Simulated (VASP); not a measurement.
# FeB4 (Pnnm) in VASP: further runs

The runs below take FeB4 through single point, with r2SCAN.

Everything below comes from runs of VASP 6.6.1. Logs are shortened: lines on timing, memory, paths and dates and some standing lists are left out, and cuts for length are marked.

### 1 The cell of the first run

The structure is orthorhombic, space group Pnnm (No. 58). Conventional cell: a = 4.268 Å, b = 5.119 Å, c = 2.861 Å, α = 90.00°, β = 90.00°, γ = 90.00°. Within 2.5 Å of Fe (site symmetry 2/m) lie 12 B at 1.92 to 2.13 Å. Within 2.2 Å of B (site symmetry m) lie 4 B at 1.65 to 1.79 Å and 3 Fe at 1.92 to 2.03 Å. Within 2.2 Å of B (site symmetry m) lie 5 B at 1.65 to 1.86 Å and 3 Fe at 2.05 to 2.13 Å.

### 2 Single point, r2SCAN (6.25 Å³/atom)

File POSCAR:

```
FeB4
1.0
    4.2684431668      0.0000000000      0.0000000000
    0.0000000000      5.1190390238      0.0000000000
    0.0000000000      0.0000000000      2.8607587771
Fe B
2 8
Direct
    0.0000000000      0.0000000000      0.0000000000
    0.5000000000      0.5000000000      0.5000000000
    0.2518265882      0.3100076203      0.0000000000
    0.7481734118      0.6899923797      0.0000000000
    0.7518265882      0.1899923797      0.5000000000
    0.2481734118      0.8100076203      0.5000000000
    0.3392143878      0.1232255062      0.5000000000
    0.6607856122      0.8767744938      0.5000000000
    0.8392143878      0.3767744938      0.0000000000
    0.1607856122      0.6232255062      0.0000000000
```

File INCAR.step1:

```
SYSTEM = FeB4
PREC = Accurate ; ENCUT = 660
ISMEAR = 0 ; SIGMA = 0.1
LREAL = .FALSE. ; LASPH = .TRUE.
NELM = 120 ; NBANDS = 31
GGA = PE ; ALGO = Normal
EDIFF = 1E-5 ; LWAVE = .TRUE.
LCHARG = .FALSE. ; GGA_COMPAT = .FALSE.
```

File INCAR.step2:

```
SYSTEM = FeB4
PREC = Accurate ; ENCUT = 660
EDIFF = 1E-6 ; ISMEAR = 0
SIGMA = 0.1 ; LREAL = .FALSE.
LASPH = .TRUE. ; NELM = 120
ALGO = Normal ; ISIF = 2
LWAVE = .FALSE. ; LCHARG = .FALSE.
METAGGA = R2SCAN ; LMIXTAU = .TRUE.
NBANDS = 31 ; ISTART = 1
GGA_COMPAT = .FALSE.
```

File KPOINTS:

```
Automatic mesh
0
G
  8 8 12
  0 0 0
```

Potentials or basis: VASP PAW PBE potentials, release 64 (Fe, B).

The run is started by

```bash
> cat potpaw_PBE.64/Fe/POTCAR potpaw_PBE.64/B/POTCAR > POTCAR
> cp INCAR.step1 INCAR
> mpirun -np 1 vasp_std > vasp.out
> cp INCAR.step2 INCAR
> mpirun -np 1 vasp_std > vasp.out
```

OUTCAR:

```text
SYSTEM = FeB4
   PREC = Accurate
   ENCUT = 660
   EDIFF = 1E-6
   ISMEAR = 0
   LREAL = .FALSE.
   LASPH = .TRUE.
   NELM = 120
   ISIF = 2
   METAGGA = R2SCAN
   ISTART = 1

 ion  position               nearest neighbor table
   1  0.000  0.000  0.000-   3 1.92   4 1.92   5 2.03   6 2.03   5 2.03   6 2.03   9 2.05  10 2.05
                             7 2.13   8 2.13   7 2.13   8 2.13
   2  0.500  0.500  0.500-   5 1.92   6 1.92   3 2.03   4 2.03   3 2.03   4 2.03   7 2.05   8 2.05
                             9 2.13  10 2.13   9 2.13  10 2.13
   3  0.252  0.310  0.000-  10 1.65   7 1.76   7 1.76   9 1.79   1 1.92   2 2.03   2 2.03
   4  0.748  0.690  0.000-   9 1.65   8 1.76   8 1.76  10 1.79   1 1.92   2 2.03   2 2.03
   5  0.752  0.190  0.500-   8 1.65   9 1.76   9 1.76   7 1.79   2 1.92   1 2.03   1 2.03
   6  0.248  0.810  0.500-   7 1.65  10 1.76  10 1.76   8 1.79   2 1.92   1 2.03   1 2.03
   7  0.339  0.123  0.500-   6 1.65   3 1.76   3 1.76   5 1.79   8 1.86   2 2.05   1 2.13   1 2.13

   8  0.661  0.877  0.500-   5 1.65   4 1.76   4 1.76   6 1.79   7 1.86   2 2.05   1 2.13   1 2.13

   9  0.839  0.377  0.000-   4 1.65   5 1.76   5 1.76   3 1.79  10 1.86   1 2.05   2 2.13   2 2.13

  10  0.161  0.623  0.000-   3 1.65   6 1.76   6 1.76   4 1.79   9 1.86   1 2.05   2 2.13   2 2.13

  LATTYP: Found a simple orthorhombic cell.
 ALAT       =     2.8607587771
 B/A-ratio  =     1.4920667905
 C/A-ratio  =     1.7893990450

  Lattice vectors:

 A1 = (   0.0000000000,   0.0000000000,   2.8607587771)
 A2 = (   4.2684431668,   0.0000000000,   0.0000000000)
 A3 = (   0.0000000000,   5.1190390238,   0.0000000000)

Analysis of symmetry for initial positions (statically):
=====================================================================
 Subroutine PRICEL returns:
 Original cell was already a primitive cell.

 Routine SETGRP: Setting up the symmetry group for a
 simple orthorhombic supercell.

 Subroutine GETGRP returns: Found  8 space group operations
 (whereof  4 operations were pure point group operations)
 out of a pool of  8 trial point group operations.

The static configuration has the point symmetry C_2h.
 The point group associated with its full space group is D_2h.

Analysis of symmetry for dynamics (positions and initial velocities):
=====================================================================
 Subroutine PRICEL returns:
 Original cell was already a primitive cell.

 Routine SETGRP: Setting up the symmetry group for a
 simple orthorhombic supercell.

 Subroutine GETGRP returns: Found  8 space group operations
 (whereof  4 operations were pure point group operations)
 out of a pool of  8 trial point group operations.

The dynamic configuration has the point symmetry C_2h.
 The point group associated with its full space group is D_2h.

 Subroutine INISYM returns: Found  8 space group operations
 (whereof  4 operations are pure point group operations),
 and found     1 'primitive' translations

----------------------------------------------------------------------------------------

                                     Primitive cell

  volume of cell :      62.5085

  direct lattice vectors                    reciprocal lattice vectors
     4.268443167  0.000000000  0.000000000     0.234277455  0.000000000  0.000000000
     0.000000000  5.119039024  0.000000000     0.000000000  0.195349165  0.000000000
     0.000000000  0.000000000  2.860758777     0.000000000  0.000000000  0.349557610

  length of vectors
     4.268443167  5.119039024  2.860758777     0.234277455  0.195349165  0.349557610

  position of ions in fractional coordinates (direct lattice)
     0.000000000  0.000000000  0.000000000
     0.500000000  0.500000000  0.500000000
     0.251826588  0.310007620  0.000000000
     0.748173412  0.689992380  0.000000000
     0.751826588  0.189992380  0.500000000
     0.248173412  0.810007620  0.500000000
     0.339214388  0.123225506  0.500000000
     0.660785612  0.876774494  0.500000000
     0.839214388  0.376774494  0.000000000
     0.160785612  0.623225506  0.000000000

  ion indices of the primitive-cell ions
   primitive index   ion index
                 1           1
                 2           2
                 3           3
                 4           4
                 5           5
                 6           6
                 7           7
                 8           8
                 9           9
                10          10

----------------------------------------------------------------------------------------

 KPOINTS: Automatic mesh

Automatic generation of k-mesh.
 Grid dimensions read from file:
 generate k-points for:    8    8   12

 Generating k-lattice:

  Cartesian coordinates                     Fractional coordinates (reciprocal lattice)
     0.029284682  0.000000000  0.000000000     0.125000000  0.000000000  0.000000000
     0.000000000  0.024418646  0.000000000     0.000000000  0.125000000  0.000000000
     0.000000000  0.000000000  0.029129801     0.000000000  0.000000000  0.083333333

  Length of vectors
     0.029284682  0.024418646  0.029129801

  Shift w.r.t. Gamma in fractional coordinates (k-lattice)
     0.000000000  0.000000000  0.000000000

 Subroutine IBZKPT returns following result:
 ===========================================

 Found    175 irreducible k-points:

 Following reciprocal coordinates:
            Coordinates               Weight
  0.000000  0.000000  0.000000      1.000000
  0.125000  0.000000  0.000000      2.000000
  0.250000  0.000000  0.000000      2.000000
  0.375000  0.000000  0.000000      2.000000
  0.500000  0.000000  0.000000      1.000000
  0.000000  0.125000  0.000000      2.000000
[... 16 lines left out ...]
  0.250000  0.500000  0.000000      2.000000
  0.375000  0.500000  0.000000      2.000000
 [... further k-points ...]
   k-points           NKPTS =    175   k-points in BZ     NKDIM =    175   number of bands    NBANDS=     31
   number of dos      NEDOS =    301   number of ions     NIONS =     10
   total plane-waves  NPLWV =  41472
   dimension x,y,z NGX =    36 NGY =   48 NGZ =   24
   dimension x,y,z NGXF=    72 NGYF=   96 NGZF=   48
   ions per type =               2   8
   NGX,Y,Z   is equivalent  to a cutoff of  14.02, 15.59, 13.95 a.u.
   NGXF,Y,Z  is equivalent  to a cutoff of  28.04, 31.18, 27.89 a.u.
 SYSTEM =  FeB4
   PREC   = accura    normal or accurate (medium, high low for compatibility)
   ISTART =      1    job   : 0-new  1-cont  2-samecut
   ICHARG =      0    charge: 1-file 2-atom 10-const
   ISPIN  =      1    spin polarized calculation?
   LNONCOLLINEAR =      F non collinear calculations
   LSORBIT =      F    spin-orbit coupling
   LASPH  =      T    aspherical Exc in radial PAW
   ENCUT  =  660.0 eV  48.51 Ry    6.96 a.u.   8.94 10.72  5.99*2*pi/ulx,y,z
   NELM   =    120;   NELMIN=  2; NELMDL=  0     # of ELM steps
   EDIFF  = 0.1E-05   stopping-criterion for ELM
   LREAL  =      F    real-space projection
   EDIFFG = 0.1E-04   stopping-criterion for IOM
   NSW    =      0    number of steps for IOM
   IBRION =     -1    ionic relax: 0-MD 1-quasi-New 2-CG
   NFREE  =      0    steps in history (QN), initial steepest desc. (CG)
   ISIF   =      2    stress and relaxation
   ISYM   =      2    0-nonsym 1-usesym 2-fastsym
   POTIM  = 0.5000    time-step for ionic-motion
   TEBEG  =    0.0;   TEEND  =   0.0 temperature during run
   PSTRESS=    0.0 pullay stress
   NELECT =      40.0000    total number of electrons
   NUPDOWN=      -1.0000    fix difference up-down
   EMIN   =  10.00;   EMAX   =-10.00  energy-range for DOS
   EFERMI =   0.00;   METHOD = LEGACY
   ISMEAR =     0;   SIGMA  =   0.10  broadening in eV -4-tet -1-fermi 0-gaus
   EFERMI_NEDOS =   21; number of points for ismear=-14 and -15
   IALGO  =     38    algorithm
   IMIX   =      4    mixing-type and parameters
     AMIX     =   0.40;   BMIX     =  1.00
     AMIX_MAG =   1.60;   BMIX_MAG =  1.00
  volume/ion in A,a.u.               =       6.25        42.18
  Fermi-wavevector in a.u.,A,eV,Ry     =   1.410745  2.665921 27.078324  1.990201
  Thomas-Fermi vector in A             =   2.532667
   LORBIT       =      0    0 simple, 1 ext, 2 COOP (PROOUT), +10 PAW based schemes
   METAGGA = R2SCAN    functional components
   LHFCALC =     F    Hartree Fock is set to
   AEXX    =    0.0000 exact exchange contribution
   IVDW    =     0    specifies the selected vdW correction
   LEPSILON=     F    determine dielectric tensor
   LRPA    =     F    only Hartree local field effects (RPA)
 non-spin polarized calculation
 Gauss-broadening in eV      SIGMA  =   0.10
  energy-cutoff  :      660.00
  volume of cell :       62.51
 maximum number of plane-waves:      2440
 NGX is ok and might be reduce to    36
   NGX = 17   NGY = 21   NGZ = 11

 number of electron      40.0000000 magnetization

 Free energy of the ion-electron system (eV)
  ---------------------------------------------------
  ext. energy  EPLUGINS =         0.00000000
  ---------------------------------------------------
  free energy    TOTEN  =       -87.26110164 eV

  energy without entropy =      -87.24808854  energy(sigma->0) =      -87.25459509

 E-fermi :   9.8140     XC(G=0): -14.4219

 val. band max:        9.8108015682   @ k =   0.2500   0.2500   0.0000
 cond. band min:       9.8229913859   @ k =   0.1250   0.1250   0.0833
 fundamental gap:      0.0121898177
 Fermi energy:         9.8140058804

 k-point     1 :       0.0000    0.0000    0.0000
  band No.  band energies     occupation
      1      -8.2542      2.00000
      2      -4.1272      2.00000
      3      -3.6003      2.00000
      4      -1.1556      2.00000
      5      -0.9070      2.00000
      6       0.4428      2.00000
[... 23 lines left out ...]
     30      17.1267      0.00000
     31      18.0924      0.00000
[... 751 lines left out ...]
      1      -6.0957      2.00000
      2      -6.0957      2.00000
      3      -4.3129      2.00000
      4      -4.3129      2.00000
      5       1.2204      2.00000
      6       1.2204      2.00000
[... 23 lines left out ...]
     30      17.2316      0.00000
     31      18.7608      0.00000

 [... further k-points ...]

------------------------ aborting loop because EDIFF is reached ----------------------------------------

  FORCE on cell =-STRESS in cart. coord.  units (eV):
  Direction    XX          YY          ZZ          XY          YZ          ZX
  --------------------------------------------------------------------------------------
  -------------------------------------------------------------------------------------
  Total       18.1949416     18.4194657     18.2915295      0.0000000      0.0000000      0.0000000
  in kB      466.3608303    472.1156835    468.8365070      0.0000000      0.0000000      0.0000000
  external PRESSURE =     469.1043402 kB  Pullay stress =       0.0000000 kB

 VOLUME and BASIS-vectors are now :
 -----------------------------------------------------------------------------
  energy-cutoff  :      660.00
  volume of cell :       62.51
      direct lattice vectors                 reciprocal lattice vectors
     4.268443167  0.000000000  0.000000000     0.234277455  0.000000000  0.000000000
     0.000000000  5.119039024  0.000000000     0.000000000  0.195349165  0.000000000
     0.000000000  0.000000000  2.860758777     0.000000000  0.000000000  0.349557610

 POSITION                                       TOTAL-FORCE (eV/Angst)
 -----------------------------------------------------------------------------------
      0.00000      0.00000      0.00000         0.000000      0.000000      0.000000
      2.13422      2.55952      1.43038         0.000000      0.000000      0.000000
      1.07491      1.58694      0.00000         0.006644      0.011364      0.000000
      3.19354      3.53210      0.00000        -0.006644     -0.011364     -0.000000
      3.20913      0.97258      1.43038         0.006644     -0.011364      0.000000
      1.05931      4.14646      1.43038        -0.006644      0.011364     -0.000000
      1.44792      0.63080      1.43038         0.024209     -0.010690      0.000000
      2.82053      4.48824      1.43038        -0.024209      0.010690      0.000000
      3.58214      1.92872      0.00000         0.024209      0.010690      0.000000
      0.68630      3.19032      0.00000        -0.024209     -0.010690      0.000000
 -----------------------------------------------------------------------------------
    total drift:                                0.000000      0.000000      0.000000

  FREE ENERGIE OF THE ION-ELECTRON SYSTEM (eV)
  ---------------------------------------------------
  free  energy   TOTEN  =       -87.2611016443 eV

  energy  without entropy=      -87.2480885445  energy(sigma->0) =      -87.25459509
```

Run time: 9.5 min. Hardware: 1 thread of Intel Xeon 6975P-C (Granite Rapids), shared host; peak memory 0.49 GiB.

What came out:

- Free energy: -87.2611 eV
- Pressure: 46.9 GPa
- Largest force: 0.026 eV/Å
- Band gap on the k mesh: zero (bands 20 and 21 overlap by 0.81 eV)

Forces in eV/Å, atoms in the order of the input:
```
Fe   0.000  0.000  0.000
Fe   0.000  0.000  0.000
B    0.007  0.011  0.000
B   -0.007 -0.011  0.000
B    0.007 -0.011  0.000
B   -0.007  0.011  0.000
B    0.024 -0.011  0.000
B   -0.024  0.011  0.000
B    0.024  0.011  0.000
B   -0.024 -0.011  0.000
```

Stress tensor (GPa, compression positive):
```
46.64  0.00  0.00
 0.00 47.21  0.00
 0.00  0.00 46.88
```

Caveat: the cell stands under pressure; the PAW data sets were made with another functional, which shifts forces and pressure a little; the run has no spin polarisation. Spin polarisation is off, so any magnetic state and its effect on volume and gap are missing.

(Continued in part 2 of 2.)
